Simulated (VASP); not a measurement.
# MnAu (Pm-3m) in VASP: further runs, part 7 of 8

VASP 6.6.1. The steps go on from the part before.

### 90 Equation of state, LDA, collinear spin, ferromagnetic start, 16.01 Å³/atom

Input file INCAR:

```
SYSTEM = MnAu
PREC = Accurate ; ENCUT = 450
EDIFF = 1E-6 ; ISMEAR = -1
SIGMA = 0.4 ; LREAL = .FALSE.
LASPH = .TRUE. ; NELM = 100
ALGO = Normal ; ISIF = 2
LWAVE = .FALSE. ; LCHARG = .FALSE.
ISPIN = 2 ; MAGMOM = 0 4
LORBIT = 11 ; LMAXMIX = 4
ADDGRID = .FALSE.
```

Input file KPOINTS:

```
Automatic mesh
0
G
  15 15 15
  0 0 0
```

Input file POSCAR:

```
MnAu
1.0
    3.1753542579      0.0000000000      0.0000000000
    0.0000000000      3.1753542579      0.0000000000
    0.0000000000      0.0000000000      3.1753542579
Au Mn
1 1
Direct
    0.0000000000      0.0000000000      0.0000000000
    0.5000000000      0.5000000000      0.5000000000
```

Potentials or basis: VASP PAW LDA potentials, release 64 (Au, Mn_pv).

The run is started by

```sh
$ cat potpaw_LDA.64/Au/POTCAR potpaw_LDA.64/Mn_pv/POTCAR > POTCAR
$ mpirun -np 1 vasp_std > vasp.out
```

Wall time 77 s (1 thread of Intel Xeon Platinum 8259CL at 2.50GHz (Skylake/Cascade Lake), shared host); peak memory 0.2 GiB.

The run converged, but some of its settings lie outside the range that counts as converged, so its numbers aren't taken as properties of the crystal.

What came out:

```yaml
Free_energy: -14.3353 eV
Pressure: -10.5 GPa
Band_gap_on_the_k_mesh: none (metal or under the smearing width)
Net_moment: 3.47 μB per cell
Site_moments: Au +0.08; Mn +3.24 μB
Valence_electrons_inside_the_program's_atomic_spheres: Au 9.73; Mn 11.49
```

### 91 Equation of state, LDA, collinear spin, ferromagnetic start, 17.00 Å³/atom

INCAR is that of step 90.

KPOINTS is that of step 90.

Input file POSCAR:

```
MnAu
1.0
    3.2395201165      0.0000000000      0.0000000000
    0.0000000000      3.2395201165      0.0000000000
    0.0000000000      0.0000000000      3.2395201165
Au Mn
1 1
Direct
    0.0000000000      0.0000000000      0.0000000000
    0.5000000000      0.5000000000      0.5000000000
```

The run is started by

```sh
$ cat potpaw_LDA.64/Au/POTCAR potpaw_LDA.64/Mn_pv/POTCAR > POTCAR
$ mpirun -np 1 vasp_std > vasp.out
```

Run time: 1.9 min. Hardware: 1 thread of Intel Xeon Platinum 8259CL at 2.50GHz (Skylake/Cascade Lake), shared host; peak memory 0.2 GiB.

These settings aren't checked as converged: the numbers below hold their error.

Results:

- Free energy: -14.1769 eV
- Pressure: -15.5 GPa
- Band gap on the k mesh: none (metal or under the smearing width)
- Net moment: 3.65 μB per cell
- Site moments: Au +0.07; Mn +3.41 μB
- Valence electrons inside the program's atomic spheres: Au 9.67; Mn 11.43

### 92 Equation of state, LDA, collinear spin, ferromagnetic start, 16.01 Å³/atom

Changes to INCAR since step 91:

```diff
@@ -3,3 +3,3 @@
 EDIFF = 1E-6 ; ISMEAR = -1
-SIGMA = 0.4 ; LREAL = .FALSE.
+SIGMA = 0.2 ; LREAL = .FALSE.
 LASPH = .TRUE. ; NELM = 100
```

KPOINTS is that of step 91.

Input file POSCAR:

```
MnAu
1.0
    3.1753542579      0.0000000000      0.0000000000
    0.0000000000      3.1753542579      0.0000000000
    0.0000000000      0.0000000000      3.1753542579
Au Mn
1 1
Direct
    0.0000000000      0.0000000000      0.0000000000
    0.5000000000      0.5000000000      0.5000000000
```

The run is started by

```sh
$ cat potpaw_LDA.64/Au/POTCAR potpaw_LDA.64/Mn_pv/POTCAR > POTCAR
$ mpirun -np 1 vasp_std > vasp.out
```

Wall time 79 s (1 thread of Intel Xeon Platinum 8259CL at 2.50GHz (Skylake/Cascade Lake), shared host); peak memory 0.2 GiB.

These settings aren't checked as converged: the numbers below hold their error.

What came out:

```
Free energy                                           : -13.9798 eV
Pressure                                              : -9.0 GPa
Band gap on the k mesh                                : none (metal or under the smearing width)
Net moment                                            : 3.87 μB per cell
Site moments                                          : Au +0.09; Mn +3.62 μB
Valence electrons inside the program's atomic spheres : Au 9.74; Mn 11.48
```

### 93 Equation of state, LDA, collinear spin, ferromagnetic start, 17.00 Å³/atom

INCAR is that of step 92.

KPOINTS is that of step 92.

Input file POSCAR:

```
MnAu
1.0
    3.2395201165      0.0000000000      0.0000000000
    0.0000000000      3.2395201165      0.0000000000
    0.0000000000      0.0000000000      3.2395201165
Au Mn
1 1
Direct
    0.0000000000      0.0000000000      0.0000000000
    0.5000000000      0.5000000000      0.5000000000
```

Potentials or basis: VASP PAW LDA potentials, release 64 (Au, Mn_pv).

The run is started by

```sh
$ cat potpaw_LDA.64/Au/POTCAR potpaw_LDA.64/Mn_pv/POTCAR > POTCAR
$ mpirun -np 1 vasp_std > vasp.out
```

It took 68 s on 1 thread of Intel Xeon Platinum 8259CL at 2.50GHz (Skylake/Cascade Lake), shared host; peak memory 0.2 GiB.

The run converged, but some of its settings lie outside the range that counts as converged, so its numbers aren't taken as properties of the crystal.

Results:

| Property | Result |
| --- | --- |
| Free energy | -13.8366 eV |
| Pressure | -14.5 GPa |
| Band gap on the k mesh | none (metal or under the smearing width) |
| Net moment | 3.98 μB per cell |
| Site moments | Au +0.07; Mn +3.73 μB |
| Valence electrons inside the program's atomic spheres | Au 9.68; Mn 11.41 |

### 94 Equation of state, LDA, collinear spin, ferromagnetic start, 16.01 Å³/atom

Changes to INCAR since step 93:

```diff
@@ -3,3 +3,3 @@
 EDIFF = 1E-6 ; ISMEAR = -1
-SIGMA = 0.2 ; LREAL = .FALSE.
+SIGMA = 0.1 ; LREAL = .FALSE.
 LASPH = .TRUE. ; NELM = 100
```

KPOINTS is that of step 93.

Input file POSCAR:

```
MnAu
1.0
    3.1753542579      0.0000000000      0.0000000000
    0.0000000000      3.1753542579      0.0000000000
    0.0000000000      0.0000000000      3.1753542579
Au Mn
1 1
Direct
    0.0000000000      0.0000000000      0.0000000000
    0.5000000000      0.5000000000      0.5000000000
```

The run is started by

```sh
$ cat potpaw_LDA.64/Au/POTCAR potpaw_LDA.64/Mn_pv/POTCAR > POTCAR
$ mpirun -np 1 vasp_std > vasp.out
```

Wall time 63 s (1 thread of Intel Xeon Platinum 8259CL at 2.50GHz (Skylake/Cascade Lake), shared host); peak memory 0.2 GiB.

The run converged, but some of its settings lie outside the range that counts as converged, so its numbers aren't taken as properties of the crystal.

Results:

```
Free energy                                           : -13.9007 eV
Pressure                                              : -8.7 GPa
Band gap on the k mesh                                : none (metal or under the smearing width)
Net moment                                            : 3.93 μB per cell
Site moments                                          : Au +0.09; Mn +3.68 μB
Valence electrons inside the program's atomic spheres : Au 9.75; Mn 11.47
```

### 95 Equation of state, LDA, collinear spin, ferromagnetic start, 17.00 Å³/atom

INCAR is that of step 94.

KPOINTS is that of step 94.

Input file POSCAR:

```
MnAu
1.0
    3.2395201165      0.0000000000      0.0000000000
    0.0000000000      3.2395201165      0.0000000000
    0.0000000000      0.0000000000      3.2395201165
Au Mn
1 1
Direct
    0.0000000000      0.0000000000      0.0000000000
    0.5000000000      0.5000000000      0.5000000000
```

The run is started by

```sh
$ cat potpaw_LDA.64/Au/POTCAR potpaw_LDA.64/Mn_pv/POTCAR > POTCAR
$ mpirun -np 1 vasp_std > vasp.out
```

It took 91 s on 1 thread of Intel Xeon Platinum 8259CL at 2.50GHz (Skylake/Cascade Lake), shared host; peak memory 0.21 GiB.

These settings aren't checked as converged: the numbers below hold their error.

Results:

```yaml
Free_energy: -13.7609 eV
Pressure: -14.2 GPa
Band_gap_on_the_k_mesh: none (metal or under the smearing width)
Net_moment: 4.04 μB per cell
Site_moments: Au +0.07; Mn +3.79 μB
Valence_electrons_inside_the_program's_atomic_spheres: Au 9.69; Mn 11.41
```

### 96 Equation of state, LDA, collinear spin, ferromagnetic start, 16.01 Å³/atom

Changes to INCAR since step 95:

```diff
@@ -3,3 +3,3 @@
 EDIFF = 1E-6 ; ISMEAR = -1
-SIGMA = 0.1 ; LREAL = .FALSE.
+SIGMA = 0.05 ; LREAL = .FALSE.
 LASPH = .TRUE. ; NELM = 100
```

KPOINTS is that of step 95.

Input file POSCAR:

```
MnAu
1.0
    3.1753542579      0.0000000000      0.0000000000
    0.0000000000      3.1753542579      0.0000000000
    0.0000000000      0.0000000000      3.1753542579
Au Mn
1 1
Direct
    0.0000000000      0.0000000000      0.0000000000
    0.5000000000      0.5000000000      0.5000000000
```

Potentials or basis: VASP PAW LDA potentials, release 64 (Au, Mn_pv).

The run is started by

```sh
$ cat potpaw_LDA.64/Au/POTCAR potpaw_LDA.64/Mn_pv/POTCAR > POTCAR
$ mpirun -np 1 vasp_std > vasp.out
```

It took 2 min on 1 thread of Intel Xeon Platinum 8259CL at 2.50GHz (Skylake/Cascade Lake), shared host; peak memory 0.21 GiB.

The run converged, but some of its settings lie outside the range that counts as converged, so its numbers aren't taken as properties of the crystal.

What came out:

* Free energy: -13.8820 eV
* Pressure: -8.5 GPa
* Band gap on the k mesh: none (metal or under the smearing width)
* Net moment: 3.95 μB per cell
* Site moments: Au +0.08; Mn +3.70 μB
* Valence electrons inside the program's atomic spheres: Au 9.75; Mn 11.47

### 97 Equation of state, LDA, collinear spin, ferromagnetic start, 17.00 Å³/atom

INCAR is that of step 96.

KPOINTS is that of step 96.

Input file POSCAR:

```
MnAu
1.0
    3.2395201165      0.0000000000      0.0000000000
    0.0000000000      3.2395201165      0.0000000000
    0.0000000000      0.0000000000      3.2395201165
Au Mn
1 1
Direct
    0.0000000000      0.0000000000      0.0000000000
    0.5000000000      0.5000000000      0.5000000000
```

The run is started by

```sh
$ cat potpaw_LDA.64/Au/POTCAR potpaw_LDA.64/Mn_pv/POTCAR > POTCAR
$ mpirun -np 1 vasp_std > vasp.out
```

It took 80 s on 1 thread of Intel Xeon Platinum 8259CL at 2.50GHz (Skylake/Cascade Lake), shared host; peak memory 0.21 GiB.

These settings aren't checked as converged: the numbers below hold their error.

What came out:

| Item | Value |
| --- | --- |
| Free energy | -13.7430 eV |
| Pressure | -14.2 GPa |
| Band gap on the k mesh | none (metal or under the smearing width) |
| Net moment | 4.05 μB per cell |
| Site moments | Au +0.07; Mn +3.80 μB |
| Valence electrons inside the program's atomic spheres | Au 9.69; Mn 11.41 |

### 98 Equation of state, LDA, collinear spin, ferromagnetic start, 16.01 Å³/atom

Changes to INCAR since step 97:

```diff
@@ -3,3 +3,3 @@
 EDIFF = 1E-6 ; ISMEAR = -1
-SIGMA = 0.05 ; LREAL = .FALSE.
+SIGMA = 0.02 ; LREAL = .FALSE.
 LASPH = .TRUE. ; NELM = 100
```

KPOINTS is that of step 97.

Input file POSCAR:

```
MnAu
1.0
    3.1753542579      0.0000000000      0.0000000000
    0.0000000000      3.1753542579      0.0000000000
    0.0000000000      0.0000000000      3.1753542579
Au Mn
1 1
Direct
    0.0000000000      0.0000000000      0.0000000000
    0.5000000000      0.5000000000      0.5000000000
```

The run is started by

```sh
$ cat potpaw_LDA.64/Au/POTCAR potpaw_LDA.64/Mn_pv/POTCAR > POTCAR
$ mpirun -np 1 vasp_std > vasp.out
```

It took 91 s on 1 thread of Intel Xeon Platinum 8259CL at 2.50GHz (Skylake/Cascade Lake), shared host; peak memory 0.21 GiB.

The run converged, but some of its settings lie outside the range that counts as converged, so its numbers aren't taken as properties of the crystal.

What came out:

| Property | Result |
| --- | --- |
| Free energy | -13.8768 eV |
| Pressure | -8.5 GPa |
| Band gap on the k mesh | none (metal or under the smearing width) |
| Net moment | 3.95 μB per cell |
| Site moments | Au +0.08; Mn +3.70 μB |
| Valence electrons inside the program's atomic spheres | Au 9.75; Mn 11.47 |

### 99 Equation of state, LDA, collinear spin, ferromagnetic start, 17.00 Å³/atom

INCAR is that of step 98.

KPOINTS is that of step 98.

Input file POSCAR:

```
MnAu
1.0
    3.2395201165      0.0000000000      0.0000000000
    0.0000000000      3.2395201165      0.0000000000
    0.0000000000      0.0000000000      3.2395201165
Au Mn
1 1
Direct
    0.0000000000      0.0000000000      0.0000000000
    0.5000000000      0.5000000000      0.5000000000
```

Potentials or basis: VASP PAW LDA potentials, release 64 (Au, Mn_pv).

The run is started by

```sh
$ cat potpaw_LDA.64/Au/POTCAR potpaw_LDA.64/Mn_pv/POTCAR > POTCAR
$ mpirun -np 1 vasp_std > vasp.out
```

Wall time 86 s (1 thread of Intel Xeon Platinum 8259CL at 2.50GHz (Skylake/Cascade Lake), shared host); peak memory 0.21 GiB.

These settings aren't checked as converged: the numbers below hold their error.

What came out:

* Free energy: -13.7379 eV
* Pressure: -14.4 GPa
* Band gap on the k mesh: none (metal or under the smearing width)
* Net moment: 4.05 μB per cell
* Site moments: Au +0.07; Mn +3.80 μB
* Valence electrons inside the program's atomic spheres: Au 9.69; Mn 11.41

### 100 Equation of state, LDA, collinear spin, ferromagnetic start, 16.01 Å³/atom

Changes to INCAR since step 99:

```diff
@@ -2,4 +2,4 @@
 PREC = Accurate ; ENCUT = 450
-EDIFF = 1E-6 ; ISMEAR = -1
-SIGMA = 0.02 ; LREAL = .FALSE.
+EDIFF = 1E-6 ; ISMEAR = -5
+SIGMA = 0.15 ; LREAL = .FALSE.
 LASPH = .TRUE. ; NELM = 100
```

KPOINTS is that of step 99.

Input file POSCAR:

```
MnAu
1.0
    3.1753542579      0.0000000000      0.0000000000
    0.0000000000      3.1753542579      0.0000000000
    0.0000000000      0.0000000000      3.1753542579
Au Mn
1 1
Direct
    0.0000000000      0.0000000000      0.0000000000
    0.5000000000      0.5000000000      0.5000000000
```

The run is started by

```sh
$ cat potpaw_LDA.64/Au/POTCAR potpaw_LDA.64/Mn_pv/POTCAR > POTCAR
$ mpirun -np 1 vasp_std > vasp.out
```

Run time: 2.1 min. Hardware: 1 thread of Intel Xeon Platinum 8259CL at 2.50GHz (Skylake/Cascade Lake), shared host; peak memory 0.22 GiB.

These settings aren't checked as converged: the numbers below hold their error.

Results:

| Quantity | Value |
| --- | --- |
| Free energy | -13.8752 eV |
| Pressure | -8.7 GPa |
| Band gap on the k mesh | none (metal or under the smearing width) |
| Net moment | 3.92 μB per cell |
| Site moments | Au +0.08; Mn +3.68 μB |
| Valence electrons inside the program's atomic spheres | Au 9.75; Mn 11.47 |

Caveat: tetrahedron occupations give inexact forces and stress in metals.

### 101 Equation of state, LDA, collinear spin, ferromagnetic start, 17.00 Å³/atom

INCAR is that of step 100.

KPOINTS is that of step 100.

Input file POSCAR:

```
MnAu
1.0
    3.2395201165      0.0000000000      0.0000000000
    0.0000000000      3.2395201165      0.0000000000
    0.0000000000      0.0000000000      3.2395201165
Au Mn
1 1
Direct
    0.0000000000      0.0000000000      0.0000000000
    0.5000000000      0.5000000000      0.5000000000
```

The run is started by

```sh
$ cat potpaw_LDA.64/Au/POTCAR potpaw_LDA.64/Mn_pv/POTCAR > POTCAR
$ mpirun -np 1 vasp_std > vasp.out
```

Run time: 1.8 min. Hardware: 1 thread of Intel Xeon Platinum 8259CL at 2.50GHz (Skylake/Cascade Lake), shared host; peak memory 0.22 GiB.

The run converged, but some of its settings lie outside the range that counts as converged, so its numbers aren't taken as properties of the crystal.

Results:

```yaml
Free_energy: -13.7372 eV
Pressure: -14.2 GPa
Band_gap_on_the_k_mesh: none (metal or under the smearing width)
Net_moment: 4.03 μB per cell
Site_moments: Au +0.07; Mn +3.79 μB
Valence_electrons_inside_the_program's_atomic_spheres: Au 9.69; Mn 11.41
```

Caveat: tetrahedron occupations give inexact forces and stress in metals.

### 102 Equation of state, LDA, collinear spin, ferromagnetic start, 16.01 Å³/atom

Changes to INCAR since step 101:

```diff
@@ -2,3 +2,3 @@
 PREC = Accurate ; ENCUT = 450
-EDIFF = 1E-6 ; ISMEAR = -5
+EDIFF = 1E-6 ; ISMEAR = 0
 SIGMA = 0.15 ; LREAL = .FALSE.
```

KPOINTS is that of step 101.

Input file POSCAR:

```
MnAu
1.0
    3.1753542579      0.0000000000      0.0000000000
    0.0000000000      3.1753542579      0.0000000000
    0.0000000000      0.0000000000      3.1753542579
Au Mn
1 1
Direct
    0.0000000000      0.0000000000      0.0000000000
    0.5000000000      0.5000000000      0.5000000000
```

Potentials or basis: VASP PAW LDA potentials, release 64 (Au, Mn_pv).

The run is started by

```sh
$ cat potpaw_LDA.64/Au/POTCAR potpaw_LDA.64/Mn_pv/POTCAR > POTCAR
$ mpirun -np 1 vasp_std > vasp.out
```

Wall time 80 s (1 thread of Intel Xeon Platinum 8259CL at 2.50GHz (Skylake/Cascade Lake), shared host); peak memory 0.2 GiB.

The run converged, but some of its settings lie outside the range that counts as converged, so its numbers aren't taken as properties of the crystal.

Results:

- Free energy: -13.8843 eV
- Pressure: -8.6 GPa
- Band gap on the k mesh: none (metal or under the smearing width)
- Net moment: 3.95 μB per cell
- Site moments: Au +0.08; Mn +3.70 μB
- Valence electrons inside the program's atomic spheres: Au 9.75; Mn 11.47

### 103 Equation of state, LDA, collinear spin, ferromagnetic start, 17.00 Å³/atom

INCAR is that of step 102.

KPOINTS is that of step 102.

Input file POSCAR:

```
MnAu
1.0
    3.2395201165      0.0000000000      0.0000000000
    0.0000000000      3.2395201165      0.0000000000
    0.0000000000      0.0000000000      3.2395201165
Au Mn
1 1
Direct
    0.0000000000      0.0000000000      0.0000000000
    0.5000000000      0.5000000000      0.5000000000
```

The run is started by

```sh
$ cat potpaw_LDA.64/Au/POTCAR potpaw_LDA.64/Mn_pv/POTCAR > POTCAR
$ mpirun -np 1 vasp_std > vasp.out
```

Run time: 71 s. Hardware: 1 thread of Intel Xeon Platinum 8259CL at 2.50GHz (Skylake/Cascade Lake), shared host; peak memory 0.21 GiB.

These settings aren't checked as converged: the numbers below hold their error.

Results:

```yaml
Free_energy: -13.7452 eV
Pressure: -14.2 GPa
Band_gap_on_the_k_mesh: none (metal or under the smearing width)
Net_moment: 4.05 μB per cell
Site_moments: Au +0.07; Mn +3.80 μB
Valence_electrons_inside_the_program's_atomic_spheres: Au 9.69; Mn 11.41
```

### 104 Equation of state, LDA, collinear spin, ferromagnetic start, 16.01 Å³/atom

Changes to INCAR since step 103:

```diff
@@ -2,3 +2,3 @@
 PREC = Accurate ; ENCUT = 450
-EDIFF = 1E-6 ; ISMEAR = 0
+EDIFF = 1E-6 ; ISMEAR = 1
 SIGMA = 0.15 ; LREAL = .FALSE.
```

KPOINTS is that of step 103.

Input file POSCAR:

```
MnAu
1.0
    3.1753542579      0.0000000000      0.0000000000
    0.0000000000      3.1753542579      0.0000000000
    0.0000000000      0.0000000000      3.1753542579
Au Mn
1 1
Direct
    0.0000000000      0.0000000000      0.0000000000
    0.5000000000      0.5000000000      0.5000000000
```

The run is started by

```sh
$ cat potpaw_LDA.64/Au/POTCAR potpaw_LDA.64/Mn_pv/POTCAR > POTCAR
$ mpirun -np 1 vasp_std > vasp.out
```

Run time: 67 s. Hardware: 1 thread of Intel Xeon Platinum 8259CL at 2.50GHz (Skylake/Cascade Lake), shared host; peak memory 0.21 GiB.

The run converged, but some of its settings lie outside the range that counts as converged, so its numbers aren't taken as properties of the crystal.

Results:

```
Free energy                                           : -13.8761 eV
Pressure                                              : -8.5 GPa
Band gap on the k mesh                                : none (metal or under the smearing width)
Net moment                                            : 3.96 μB per cell
Site moments                                          : Au +0.08; Mn +3.70 μB
Valence electrons inside the program's atomic spheres : Au 9.75; Mn 11.47
```

### 105 Equation of state, LDA, collinear spin, ferromagnetic start, 17.00 Å³/atom

INCAR is that of step 104.

KPOINTS is that of step 104.

Input file POSCAR:

```
MnAu
1.0
    3.2395201165      0.0000000000      0.0000000000
    0.0000000000      3.2395201165      0.0000000000
    0.0000000000      0.0000000000      3.2395201165
Au Mn
1 1
Direct
    0.0000000000      0.0000000000      0.0000000000
    0.5000000000      0.5000000000      0.5000000000
```

Potentials or basis: VASP PAW LDA potentials, release 64 (Au, Mn_pv).

The run is started by

```sh
$ cat potpaw_LDA.64/Au/POTCAR potpaw_LDA.64/Mn_pv/POTCAR > POTCAR
$ mpirun -np 1 vasp_std > vasp.out
```

Run time: 71 s. Hardware: 1 thread of Intel Xeon Platinum 8259CL at 2.50GHz (Skylake/Cascade Lake), shared host; peak memory 0.2 GiB.

The run converged, but some of its settings lie outside the range that counts as converged, so its numbers aren't taken as properties of the crystal.

Results:

```yaml
Free_energy: -13.7371 eV
Pressure: -14.2 GPa
Band_gap_on_the_k_mesh: none (metal or under the smearing width)
Net_moment: 4.06 μB per cell
Site_moments: Au +0.07; Mn +3.81 μB
Valence_electrons_inside_the_program's_atomic_spheres: Au 9.69; Mn 11.40
```

### 106 Equation of state, LDA, collinear spin, ferromagnetic start, 16.01 Å³/atom

Changes to INCAR since step 105:

```diff
@@ -1,4 +1,4 @@
 SYSTEM = MnAu
-PREC = Accurate ; ENCUT = 450
-EDIFF = 1E-6 ; ISMEAR = 1
+PREC = Accurate ; ENCUT = 900
+EDIFF = 1E-6 ; ISMEAR = -1
 SIGMA = 0.15 ; LREAL = .FALSE.
```

Input file KPOINTS:

```
Automatic mesh
0
G
  11 11 11
  0 0 0
```

Input file POSCAR:

```
MnAu
1.0
    3.1753542579      0.0000000000      0.0000000000
    0.0000000000      3.1753542579      0.0000000000
    0.0000000000      0.0000000000      3.1753542579
Au Mn
1 1
Direct
    0.0000000000      0.0000000000      0.0000000000
    0.5000000000      0.5000000000      0.5000000000
```

The run is started by

```sh
$ cat potpaw_LDA.64/Au/POTCAR potpaw_LDA.64/Mn_pv/POTCAR > POTCAR
$ mpirun -np 1 vasp_std > vasp.out
```

Run time: 2.3 min. Hardware: 1 thread of Intel Xeon Platinum 8259CL at 2.50GHz (Skylake/Cascade Lake), shared host; peak memory 0.25 GiB.

These settings aren't checked as converged: the numbers below hold their error.

Results:

| Item | Value |
| --- | --- |
| Free energy | -13.9338 eV |
| Pressure | -8.6 GPa |
| Band gap on the k mesh | none (metal or under the smearing width) |
| Net moment | 3.90 μB per cell |
| Site moments | Au +0.08; Mn +3.65 μB |
| Valence electrons inside the program's atomic spheres | Au 9.75; Mn 11.48 |

(Part 7 of 8 ends here.)
